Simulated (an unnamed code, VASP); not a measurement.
**Al32HO48 (start site: H_i (bond centre, by O)) in two plane-wave programs**

Wanted: the spread between two codes on one cell, functional and k mesh. Of the first pair: The structure shown is the start of the unnamed-code relaxation below; VASP solves that cell, so the two are compared at the walk's first step.

Calculated with the unnamed code; plane waves, with VASP 6.6.1 beside it; HSE06.

**1. The starting structure**

The cell holds 81 atoms: 32 Al, 48 O and 1 H. Its edges and angles: a = 10.278 Å, b = 10.278 Å, c = 10.278 Å, α = 55.3°, β = 55.3°, γ = 55.3°. It derives from Al2O3 (Al2O3 (R-3c)). Nearest the centre at fractional (0.526, 0.352, 0.449): Al2 at 0.93 Å, O61 at 0.96 Å, H81 at 1.70 Å, O42 at 2.14 Å, O59 at 2.21 Å, O44 at 2.25 Å, Al23 at 2.26 Å, O46 at 2.27 Å.

Structure file:

```cif
data_structure
_symmetry_space_group_name_H-M 'P 1'
_symmetry_Int_Tables_number 1
_cell_length_a 10.2781
_cell_length_b 10.2781
_cell_length_c 10.2781
_cell_angle_alpha 55.345
_cell_angle_beta 55.345
_cell_angle_gamma 55.345
_cell_volume 684.72
loop_
_atom_site_label
_atom_site_type_symbol
_atom_site_fract_x
_atom_site_fract_y
_atom_site_fract_z
_atom_site_occupancy
Al1 Al 0.32492 0.32238 0.32284 1
Al2 Al 0.42692 0.42437 0.42483 1
Al3 Al 0.07479 0.07224 0.07271 1
Al4 Al 0.17684 0.17430 0.17475 1
Al5 Al 0.32436 0.32116 0.82450 1
Al6 Al 0.42704 0.42387 0.92577 1
Al7 Al 0.07459 0.07247 0.57273 1
Al8 Al 0.17673 0.17444 0.67487 1
Al9 Al 0.32371 0.82405 0.32227 1
Al10 Al 0.42641 0.92530 0.42497 1
Al11 Al 0.07500 0.57228 0.07251 1
Al12 Al 0.17697 0.67442 0.17466 1
Al13 Al 0.32459 0.82227 0.82250 1
Al14 Al 0.42674 0.92442 0.92445 1
Al15 Al 0.07369 0.57197 0.57306 1
Al16 Al 0.17497 0.67465 0.67576 1
Al17 Al 0.82659 0.32181 0.32162 1
Al18 Al 0.92785 0.42451 0.42433 1
Al19 Al 0.57481 0.07205 0.07292 1
Al20 Al 0.67696 0.17420 0.17489 1
Al21 Al 0.82457 0.32205 0.82273 1
Al22 Al 0.92653 0.42420 0.92488 1
Al23 Al 0.57514 0.07116 0.57242 1
Al24 Al 0.67785 0.17242 0.67511 1
Al25 Al 0.82480 0.82204 0.32250 1
Al26 Al 0.92695 0.92400 0.42467 1
Al27 Al 0.57450 0.57261 0.07161 1
Al28 Al 0.67719 0.67530 0.17289 1
Al29 Al 0.82472 0.82216 0.82265 1
Al30 Al 0.92676 0.92422 0.92468 1
Al31 Al 0.57465 0.57209 0.57256 1
Al32 Al 0.67662 0.67409 0.67455 1
O33 O 0.22228 0.02730 0.37338 1
O34 O 0.47285 0.12339 0.27687 1
O35 O 0.02985 0.37292 0.22019 1
O36 O 0.37546 0.21973 0.02777 1
O37 O 0.12593 0.27641 0.47078 1
O38 O 0.27894 0.47033 0.12385 1
O39 O 0.22276 0.02651 0.87366 1
O40 O 0.47311 0.12333 0.77622 1
O41 O 0.02763 0.37311 0.72110 1
O42 O 0.37598 0.22036 0.52666 1
O43 O 0.12523 0.27620 0.97133 1
O44 O 0.27340 0.46826 0.62792 1
O45 O 0.22287 0.52619 0.37392 1
O46 O 0.47079 0.62747 0.27133 1
O47 O 0.02904 0.87321 0.22067 1
O48 O 0.37564 0.72065 0.02556 1
O49 O 0.12586 0.77577 0.47103 1
O50 O 0.27874 0.97087 0.12314 1
O51 O 0.22324 0.52589 0.87360 1
O52 O 0.47281 0.62302 0.77659 1
O53 O 0.02814 0.87377 0.72073 1
O54 O 0.37156 0.72558 0.52867 1
O55 O 0.12581 0.77626 0.97041 1
O56 O 0.27838 0.97138 0.62381 1
O57 O 0.72318 0.02510 0.37357 1
O58 O 0.97342 0.12269 0.27664 1
O59 O 0.52872 0.37346 0.22080 1
O60 O 0.87575 0.22021 0.02697 1
O61 O 0.63002 0.27084 0.46870 1
O62 O 0.77831 0.47058 0.12378 1
O63 O 0.72281 0.02560 0.87424 1
O64 O 0.97250 0.12327 0.77671 1
O65 O 0.53075 0.36899 0.72609 1
O66 O 0.87568 0.22070 0.52635 1
O67 O 0.62589 0.27583 0.97184 1
O68 O 0.77868 0.47028 0.62347 1
O69 O 0.72815 0.52822 0.36946 1
O70 O 0.97391 0.62337 0.27629 1
O71 O 0.52843 0.87315 0.22116 1
O72 O 0.87631 0.72027 0.02606 1
O73 O 0.62555 0.77613 0.47074 1
O74 O 0.77879 0.96996 0.12372 1
O75 O 0.72260 0.52615 0.87353 1
O76 O 0.97171 0.62355 0.77719 1
O77 O 0.52869 0.87308 0.72053 1
O78 O 0.87561 0.72008 0.52661 1
O79 O 0.62609 0.77673 0.96962 1
O80 O 0.77927 0.96915 0.62402 1
H81 H 0.50081 0.49817 0.49875 1
```

**2. The unnamed code: relaxation, HSE06**

The unnamed code runs on its PAW soft_1 files.

The two programs are compared at the cell with which this relaxation starts, whose forces are those of its first step.

Contents of input.yaml:

```yaml
crystal:
  checkpoint: "../q0_M1.relax.run"
  host: checkpoint
basis:
  ecutwfc: 420
  xc_grid: 2
hamiltonian:
  xc: hse06
  pseudopotentials: { kind: paw, paw: { folder: soft_1 } }
kpoints:
  mp_grid: { grid: [1, 1, 1] }
magnetization:
  spin_polarized: true
  initial_magnetization: 1
  spin_locking: { lock_magnetization: hard }
scf:
  occupations: { method: fixed }
  max_iter: 60
output:
  forces: true
  charged_corrections:
    epsilon: [3.29, 3.29, 3.26]
    static_epsilon: [9.66, 9.66, 11.75]
    defect_position: [0.525512, 0.351969, 0.449054]
relax:
  f_tol: 0.03
  max_steps: 40
  escape_saddle: false
checkpoint:
  read: "../q0_M1.relax.run"
  write: "../q0_M1.hrelax.run"
  compress: false
  write_wavefunctions: true
  write_every: 100000
```

Run with:

```bash
dft run input.yaml --threads 8 --pin off --max-ram 18841MiB --backend cpu --events-out ev --progress --plain --runs-dir out
```

Numbers of over 12 decimals in the logs are rounded to 6 here.

Output:

```text
Warning: checkpoint.read: hamiltonian.xc differs: saved pbesol, current hse06; the SCF iterates under this deck's functional from the saved state
crystal.checkpoint: the structure is that of <dir>, a `relax` run, at its step 13: its result, under pbesol at a charge of 0 e; 81 atoms read, 0 with a starting moment; this deck's functional is hse06; crystal.structure_sha256 for this input is
exact exchange: scf.exx.singularity resolves to wigner_seitz, which cuts the screened interaction at the faces of the exchange supercell's Wigner-Seitz cell, so that each pair interacts once, at the shortest of its separations (the periodic images that this leaves out come, for a point-like exchange hole, to about 0.017 eV on a filled level). The cut falls within the interaction's reach, and what an exchange supercel [...]
Engine: dft, aarch64-unknown-linux-gnu
Pseudopotentials: kind: paw
Pseudopotential: Al, paw, valence charge 3, recommended cutoff 420 eV (normal), soft_1/Al.paw
Pseudopotential: O, paw, valence charge 6, recommended cutoff 420 eV (normal), soft_1/O.paw
Pseudopotential: H, paw, valence charge 1, recommended cutoff 420 eV (normal), soft_1/H.paw
Functional definition: HSE06
  parameter a = 0.25
  parameter omega = 0.11/bohr
  exchange = pbe_x - a*pbe_x_sr(omega) + a*exact_x_sr(omega)
  correlation = pbe_c
davidson cushion auto → on  (no smearing: the cushion is to keep the highest requested band from converging to the state above it; pin scf.eigensolver.cushion to override)
Crystal: 81 atoms, lattice volume = 684.717 Å³
Basis set: ecut = 420 eV, 13355 PW (Γ), exchange–correlation on 144×144×144 points (8 copies of the dense FFT grid, shifted against one another)
Bands: 274, of which v1, the nominal top of the filled ones, is band 193 counted from 1 (192 counted from 0)
Symmetry: 1 space group operations
Space group: P1 (ITA 1), of the structure as read, at distance tolerance 8.8e-5 Å
Magnetic group: BNS 1.1 (UNI 1), of the structure as read, at distance tolerance 8.8e-5 Å
k-points: 1
Non-local potential: Al, projectors of the file, l = 0: 2, l = 1: 2, l = 2: 1
Non-local potential: O, projectors of the file, l = 0: 2, l = 1: 2, l = 2: 1
Non-local potential: H, projectors of the file, l = 0: 2, l = 1: 1
PAW form: soft (Blöchl's): semilocal exchange-correlation on the pseudo side does not see the compensation charge
PAW frozen core: Al, regenerated for the run's functional, and the local potential with it (the file was generated under x = pbe(κ = 0.804, μ = 0.219515), c = pbe(β = 0.066725))
PAW frozen core: O, regenerated for the run's functional, and the local potential with it (the file was generated under x = pbe(κ = 0.804, μ = 0.219515), c = pbe(β = 0.066725))
PAW one-centre angular grid: Al, 110 points (default); XC on 64 Gauss nodes
PAW one-centre angular grid: O, 110 points (default); XC on 96 Gauss nodes
PAW one-centre angular grid: H, 110 points (default); XC on 64 Gauss nodes
Initial density: read from a saved state, or passed on in memory by an earlier SCF of this step, an earlier step, the calling program or the single point that the run made first
Starting moments: Σ|m| = 1 μB on 81 of 81 sites; this step starts from the density that it was given
Initial wavefunctions: pseudopotential atomic-orbital guess
Functional: x = pbe(κ = 0.804, μ = 0.219515), c = pbe(β = 0.066725), warm-up for x = pbe(κ = 0.804, μ = 0.219515) + 0.25 (exact − pbe) at short range (hse, ω = 0.207870 Å⁻¹), c = pbe(β = 0.066725); HSE06 as pw.x's `hse` composes it (authors' and Libxc's form: `xc: wpbeh`)
iter 1 solved again at ethr=3.34e-4 eV; its pass at ethr=1.00e-1 eV (dr2=1.29e0 eV) is discarded
SCF iter   1: F=—  HF=-44569.218041 eV  |F-HF|=—  |Δ(HF+E_count)|=         —  Δρ=8.08e-3 (↑8.08e-3 ↓8.05e-3)  dr2=1.32e0  dr2_m=5.45e-4  M=1.000 μB ∫|m|=1.069 μB  β_m=0.30  ethr=3.34e-4  ⟨swp⟩=11.0  Hψ=4872  notcnv=0  reapply=2
[...]
guard bands above this table: 25 of the run's 274 bands. The solve was not asked for them (output.publish_guard_bands: true or output.eigenvalues: true publishes all)
--- Relaxed structure (3 steps of the walk, 3 accepted, 0 SCFs on fresh bases) ---
  F+E_penalty+E_count = -44580.10552016 eV   max|allowed force component| = 8.433e-3 eV/Å
  atoms:
    - { symbol: Al, position: [0.324818, 0.322277, 0.322737] }
    - { symbol: Al, position: [0.426511, 0.423972, 0.424431] }
    - { symbol: Al, position: [0.074848, 0.072308, 0.072768] }
    - { symbol: Al, position: [0.176776, 0.174236, 0.174696] }
    - { symbol: O, position: [0.222120, 0.027378, 0.373370] }
    - { symbol: O, position: [0.472642, 0.123215, 0.277051] }
    - { symbol: O, position: [0.029917, 0.372911, 0.220040] }
    - { symbol: O, position: [0.375450, 0.219580, 0.027838] }
    - { symbol: O, position: [0.125755, 0.276591, 0.470562] }
    - { symbol: O, position: [0.279131, 0.470102, 0.123674] }
    - { symbol: Al, position: [0.324228, 0.321401, 0.824432] }
    - { symbol: Al, position: [0.427108, 0.423696, 0.925455] }
    - { symbol: Al, position: [0.074596, 0.072582, 0.572752] }
    - { symbol: Al, position: [0.176623, 0.174329, 0.674799] }
    - { symbol: O, position: [0.222591, 0.026704, 0.873634] }
    - { symbol: O, position: [0.472897, 0.123409, 0.776450] }
    - { symbol: O, position: [0.027833, 0.373093, 0.720972] }
    - { symbol: O, position: [0.375923, 0.220106, 0.526707] }
    - { symbol: O, position: [0.125204, 0.276353, 0.971164] }
    - { symbol: O, position: [0.273833, 0.468275, 0.627473] }
    - { symbol: Al, position: [0.323939, 0.823973, 0.322148] }
    - { symbol: Al, position: [0.426236, 0.924996, 0.425028] }
    - { symbol: Al, position: [0.075122, 0.572293, 0.072516] }
    - { symbol: Al, position: [0.176868, 0.674339, 0.174543] }
    - { symbol: O, position: [0.222647, 0.526247, 0.373842] }
    - { symbol: O, position: [0.470814, 0.627013, 0.271752] }
    - { symbol: O, position: [0.029243, 0.873174, 0.220512] }
    - { symbol: O, position: [0.375632, 0.720511, 0.025753] }
    - { symbol: O, position: [0.125948, 0.775990, 0.470818] }
    - { symbol: O, position: [0.278892, 0.970703, 0.123124] }
    - { symbol: Al, position: [0.324669, 0.822386, 0.822600] }
    - { symbol: Al, position: [0.426716, 0.924413, 0.924346] }
    - { symbol: Al, position: [0.074012, 0.571900, 0.573232] }
    - { symbol: Al, position: [0.175035, 0.674781, 0.675528] }
    - { symbol: O, position: [0.223018, 0.526111, 0.873518] }
    - { symbol: O, position: [0.472762, 0.623086, 0.776821] }
    - { symbol: O, position: [0.028304, 0.873805, 0.720576] }
    - { symbol: O, position: [0.371995, 0.725175, 0.528654] }
    - { symbol: O, position: [0.125833, 0.776417, 0.970224] }
    - { symbol: O, position: [0.278496, 0.971175, 0.623836] }
    - { symbol: Al, position: [0.826512, 0.321688, 0.321860] }
    - { symbol: Al, position: [0.927536, 0.424568, 0.424156] }
    - { symbol: Al, position: [0.574831, 0.072056, 0.073042] }
    - { symbol: Al, position: [0.676879, 0.174083, 0.174788] }
[...]
- { symbol: Al, position: [0.824680, 0.322130, 0.822845] }
    - { symbol: Al, position: [0.926426, 0.424176, 0.924872] }
    - { symbol: Al, position: [0.575312, 0.071473, 0.572360] }
    - { symbol: Al, position: [0.677608, 0.172496, 0.675240] }
[...]
- { symbol: Al, position: [0.824926, 0.822140, 0.322589] }
    - { symbol: Al, position: [0.926951, 0.923886, 0.424637] }
    - { symbol: Al, position: [0.574440, 0.572773, 0.071931] }
    - { symbol: Al, position: [0.677320, 0.675069, 0.172955] }
[...]
- { symbol: O, position: [0.625626, 0.776363, 0.470681] }
    - { symbol: O, position: [0.778957, 0.969764, 0.123753] }
    - { symbol: Al, position: [0.824772, 0.822232, 0.822692] }
    - { symbol: Al, position: [0.926700, 0.924161, 0.924620] }
    - { symbol: Al, position: [0.575037, 0.572497, 0.572958] }
    - { symbol: Al, position: [0.676731, 0.674192, 0.674650] }
    - { symbol: O, position: [0.722417, 0.526367, 0.873712] }
    - { symbol: O, position: [0.971630, 0.623558, 0.777348] }
    - { symbol: O, position: [0.528907, 0.873254, 0.720337] }
    - { symbol: O, position: [0.875793, 0.719878004152, 0.526826] }
    - { symbol: O, position: [0.626098, 0.776888, 0.969550] }
    - { symbol: O, position: [0.779427, 0.969090, 0.624019] }
    - { symbol: H, position: [0.500773, 0.498230, 0.498700] }
```

The job ended after 3.6 min (8 threads of Arm Neoverse V1, shared host; peak memory 2.3 GiB).

**3. VASP: single point, HSE06, start cell, pair 1**

The same cell, functional and mesh now go to VASP, with its own data sets.

Lines of VASP's logs that name or quote its potential files are left out.

The run reads the wave functions of an earlier VASP run, which isn't shown here.

Contents of INCAR:

```
SYSTEM = Al32HO48
PREC = Accurate
ENCUT = 520
EDIFF = 1E-06
NELM = 100
ISMEAR = 0
SIGMA = 0.01
LREAL = Auto
ALGO = Normal
LHFCALC = .TRUE.
AEXX = 0.25
GGA = PE
HFSCREEN = 0.208
LASPH = .TRUE.
NBANDS = 249
ISPIN = 2
MAGMOM = 0 0 0 0 -0 0 -0 0 -0 0 -0 0 0 -0 0 -0 -0 0 -0 0 0 -0 0 -0 0 -0 0 -0 0 0 0 0 0 -0 0 0 -0 -0 0 -0 0 -0 0 0.05 -0 0.05 0 0 -0 0 -0 -0 0 0.05 0 0 0 0 -0 0 0.05 -0 0 0 0.05 -0 0 -0 0.05 0 -0 0 -0 0 -0 0 -0 -0 0 0 0.58
PRECFOCK = Fast
LORBIT = 11
LWAVE = .FALSE.
LCHARG = .FALSE.
ISIF = 2
NUPDOWN = 1
```

Contents of POSCAR:

```
Al32HO48
1.0
    4.7733053271      2.7558691155      8.6752450701
   -4.7733053271      2.7558691155      8.6752450701
    0.0000000000     -5.5117382311      8.6752450701
Al O H
32 48 1
Direct
    0.3249204427      0.3223836262      0.3228421266
    0.4269188168      0.4243736203      0.4248323192
    0.0747903514      0.0722401270      0.0727053313
    0.1768351339      0.1742960129      0.1747471383
    0.3243585085      0.3211609339      0.8245041590
    0.4270442593      0.4238739195      0.9257694969
    0.0745891341      0.0724660769      0.5727343684
    0.1767347796      0.1744395147      0.6748733768
    0.3237052161      0.8240524255      0.3222712622
    0.4264139152      0.9253044820      0.4249672037
    0.0750026865      0.5722792773      0.0725062324
    0.1769660526      0.6744211361      0.1746624419
    0.3245895614      0.8222669227      0.8224972185
    0.4267395683      0.9244165106      0.9244517962
    0.0736927103      0.5719675612      0.5730642619
    0.1749717595      0.6746527639      0.6757570530
    0.8265902050      0.3218131512      0.3216187466
    0.9278453730      0.4245117634      0.4243253521
    0.5748149858      0.0720543544      0.0729240431
    0.6769586520      0.1742032581      0.1748945215
    0.8245710336      0.3220536299      0.8227251199
    0.9265314305      0.4241981760      0.9248779228
    0.5751371185      0.0711628627      0.5724189040
    0.6778475078      0.1724159809      0.6751093271
    0.8247981201      0.8220440536      0.3225016157
    0.9269464813      0.9239971623      0.4246666521
    0.5744969166      0.5726126877      0.0716142375
    0.6771909166      0.6752970507      0.1728880760
    0.8247185201      0.8221628487      0.8226465611
    0.9267637711      0.9242233931      0.9246805899
    0.5746459142      0.5720887763      0.5725585260
    0.6766236315      0.6740882815      0.6745456858
    0.2222803737      0.0273037409      0.3733778832
    0.4728539251      0.1233931457      0.2768688975
    0.0298473521      0.3729201052      0.2201943099
    0.3754623132      0.2197324889      0.0277667346
    0.1259288218      0.2764052633      0.4707785404
    0.2789374382      0.4703280863      0.1238461788
    0.2227551241      0.0265141683      0.8736580626
    0.4731104801      0.1233264446      0.7762232023
    0.0276297988      0.3731134599      0.7210975564
    0.3759830833      0.2203561228      0.5266552363
    0.1252342495      0.2761975654      0.9713252546
    0.2734034879      0.4682628016      0.6279199186
    0.2228737670      0.5261906304      0.3739193249
    0.4707850774      0.6274723096      0.2713293975
    0.0290424196      0.8732061015      0.2206731856
    0.3756380708      0.7206455420      0.0255576634
    0.1258637550      0.7757731548      0.4710331305
    0.2787384594      0.9708747829      0.1231438273
    0.2232382414      0.5258937182      0.8735972989
    0.4728122711      0.6230186691      0.7765892472
    0.0281445836      0.8737716121      0.7207330650
    0.3715579747      0.7255791161      0.5286704669
    0.1258069176      0.7762559854      0.9704138822
    0.2783750471      0.9713822555      0.6238107486
    0.7231773904      0.0250959203      0.3735662364
    0.9734196720      0.1226869571      0.2766445616
    0.5287232565      0.3734610327      0.2208038133
    0.8757466326      0.2202130379      0.0269728716
    0.6300212230      0.2708372022      0.4686993110
    0.7783114944      0.4705846889      0.1237788137
    0.7228124817      0.0255962402      0.8742375418
    0.9724952537      0.1232671566      0.7767126458
    0.5307532662      0.3689863254      0.7260900980
    0.8756849638      0.2206969030      0.5263502735
    0.6258911494      0.2758324615      0.9718440945
    0.7786761948      0.4702781563      0.6234698708
    0.7281492817      0.5282188489      0.3694613285
    0.9739092714      0.6233666421      0.2762856825
    0.5284289930      0.8731479848      0.2211575832
    0.8763136733      0.7202744198      0.0260581707
    0.6255525208      0.7761309881      0.4707430184
    0.7787896021      0.9699588103      0.1237209955
    0.7226040147      0.5261497894      0.8735345983
    0.9717074642      0.6235476701      0.7771857401
    0.5286865981      0.8730821243      0.7205309764
    0.8756115195      0.7200767383      0.5266080982
    0.6260860021      0.7767279474      0.9696238127
    0.7792717157      0.9691537656      0.6240241537
    0.5008053833      0.4981707309      0.4987461859
```

Contents of KPOINTS:

```
Automatic mesh
0
Gamma
1 1 1
0 0 0
```

Potentials, in the order of the species: Al, O and H (PBE family, release 64).

Run with:

```bash
export OMP_NUM_THREADS=4
mpirun -np 1 vasp_gam
```

Output:

```text
[banner, memory and clock lines left out]
running    1 mpi-ranks, on    1 nodes
[...]
Offloading initialized ...    1 GPUs detected
[...]
LDA part: xc-table for (Slater+PW92), standard interpolation
 found WAVECAR, reading the header
 POSCAR, INCAR and KPOINTS ok, starting setup
[...]
reading WAVECAR
 the WAVECAR file was read successfully
 initial charge from wavefunction
 entering main loop
       N       E                     dE             d eps       ncg     rms          rms(c)
DAV:   1    -0.722276339105E+03   -0.72228E+03   -0.17358E+01  1216   0.866E+00    0.393E+01
DAV:   2    -0.722406937381E+03   -0.13060E+00   -0.49418E-01  1280   0.149E+00    0.290E+01
DAV:   3    -0.722377231864E+03    0.29706E-01   -0.25837E-02  1160   0.324E-01    0.183E+01
DAV:   4    -0.722368431807E+03    0.88001E-02   -0.59938E-03  1152   0.155E-01    0.110E+01
[...]
DAV:  10    -0.722364001140E+03    0.87774E-05   -0.48970E-06  1032   0.580E-03    0.424E-01
DAV:  11    -0.722363999367E+03    0.17736E-05   -0.18532E-06   776   0.390E-03    0.247E-01
DAV:  12    -0.722363999628E+03   -0.26142E-06   -0.81372E-07   704   0.261E-03
   1 F= -.72236400E+03 E0= -.72236400E+03  d E =-.275922E-30  mag=     1.0000
```

From OUTCAR (step 3):

```text
  FREE ENERGIE OF THE ION-ELECTRON SYSTEM (eV)
  ---------------------------------------------------
  free  energy   TOTEN  =      -722.3639996283 eV

  energy  without entropy=     -722.3639996283  energy(sigma->0) =     -722.36399963

 magnetization (x)
# of ion       s       p       d       tot
------------------------------------------
    1        0.000   0.000   0.000   0.000
    2       -0.003  -0.000   0.000  -0.003
    3        0.000   0.000   0.000   0.000
    4        0.001   0.000   0.000   0.001
    5       -0.000  -0.000   0.000  -0.001
    6        0.001   0.001   0.000   0.001
    7       -0.000  -0.000   0.000  -0.000
    8        0.000   0.000   0.000   0.000
    9       -0.000  -0.000   0.000  -0.001
   10        0.001   0.001   0.000   0.001
   11       -0.000  -0.000   0.000  -0.000
   12        0.000   0.000   0.000   0.000
   13        0.000   0.000   0.000   0.000
[...]
--------------------------------------------------
tot          0.396   0.260   0.000   0.656
```

The run ends at a pressure of -2.02 GPa, with forces up to 0.13 eV/Å.

(Continued in part 2 of 2.)

[Lines on the potential files, build, host, timing and source positions are cut from VASP's logs without a mark.]

[Logs are printed without paths, hosts, clocks, repeated set-up lines and the standing remarks that a program may print on its own settings, such as how far it seeks lower states.]

[Hosts, paths, dates, database ids (printed as entryN), source tags and the programs' standing remarks are cut or masked in the printed files.]

[VASP runs that did not converge can be left out without a line of their own.]
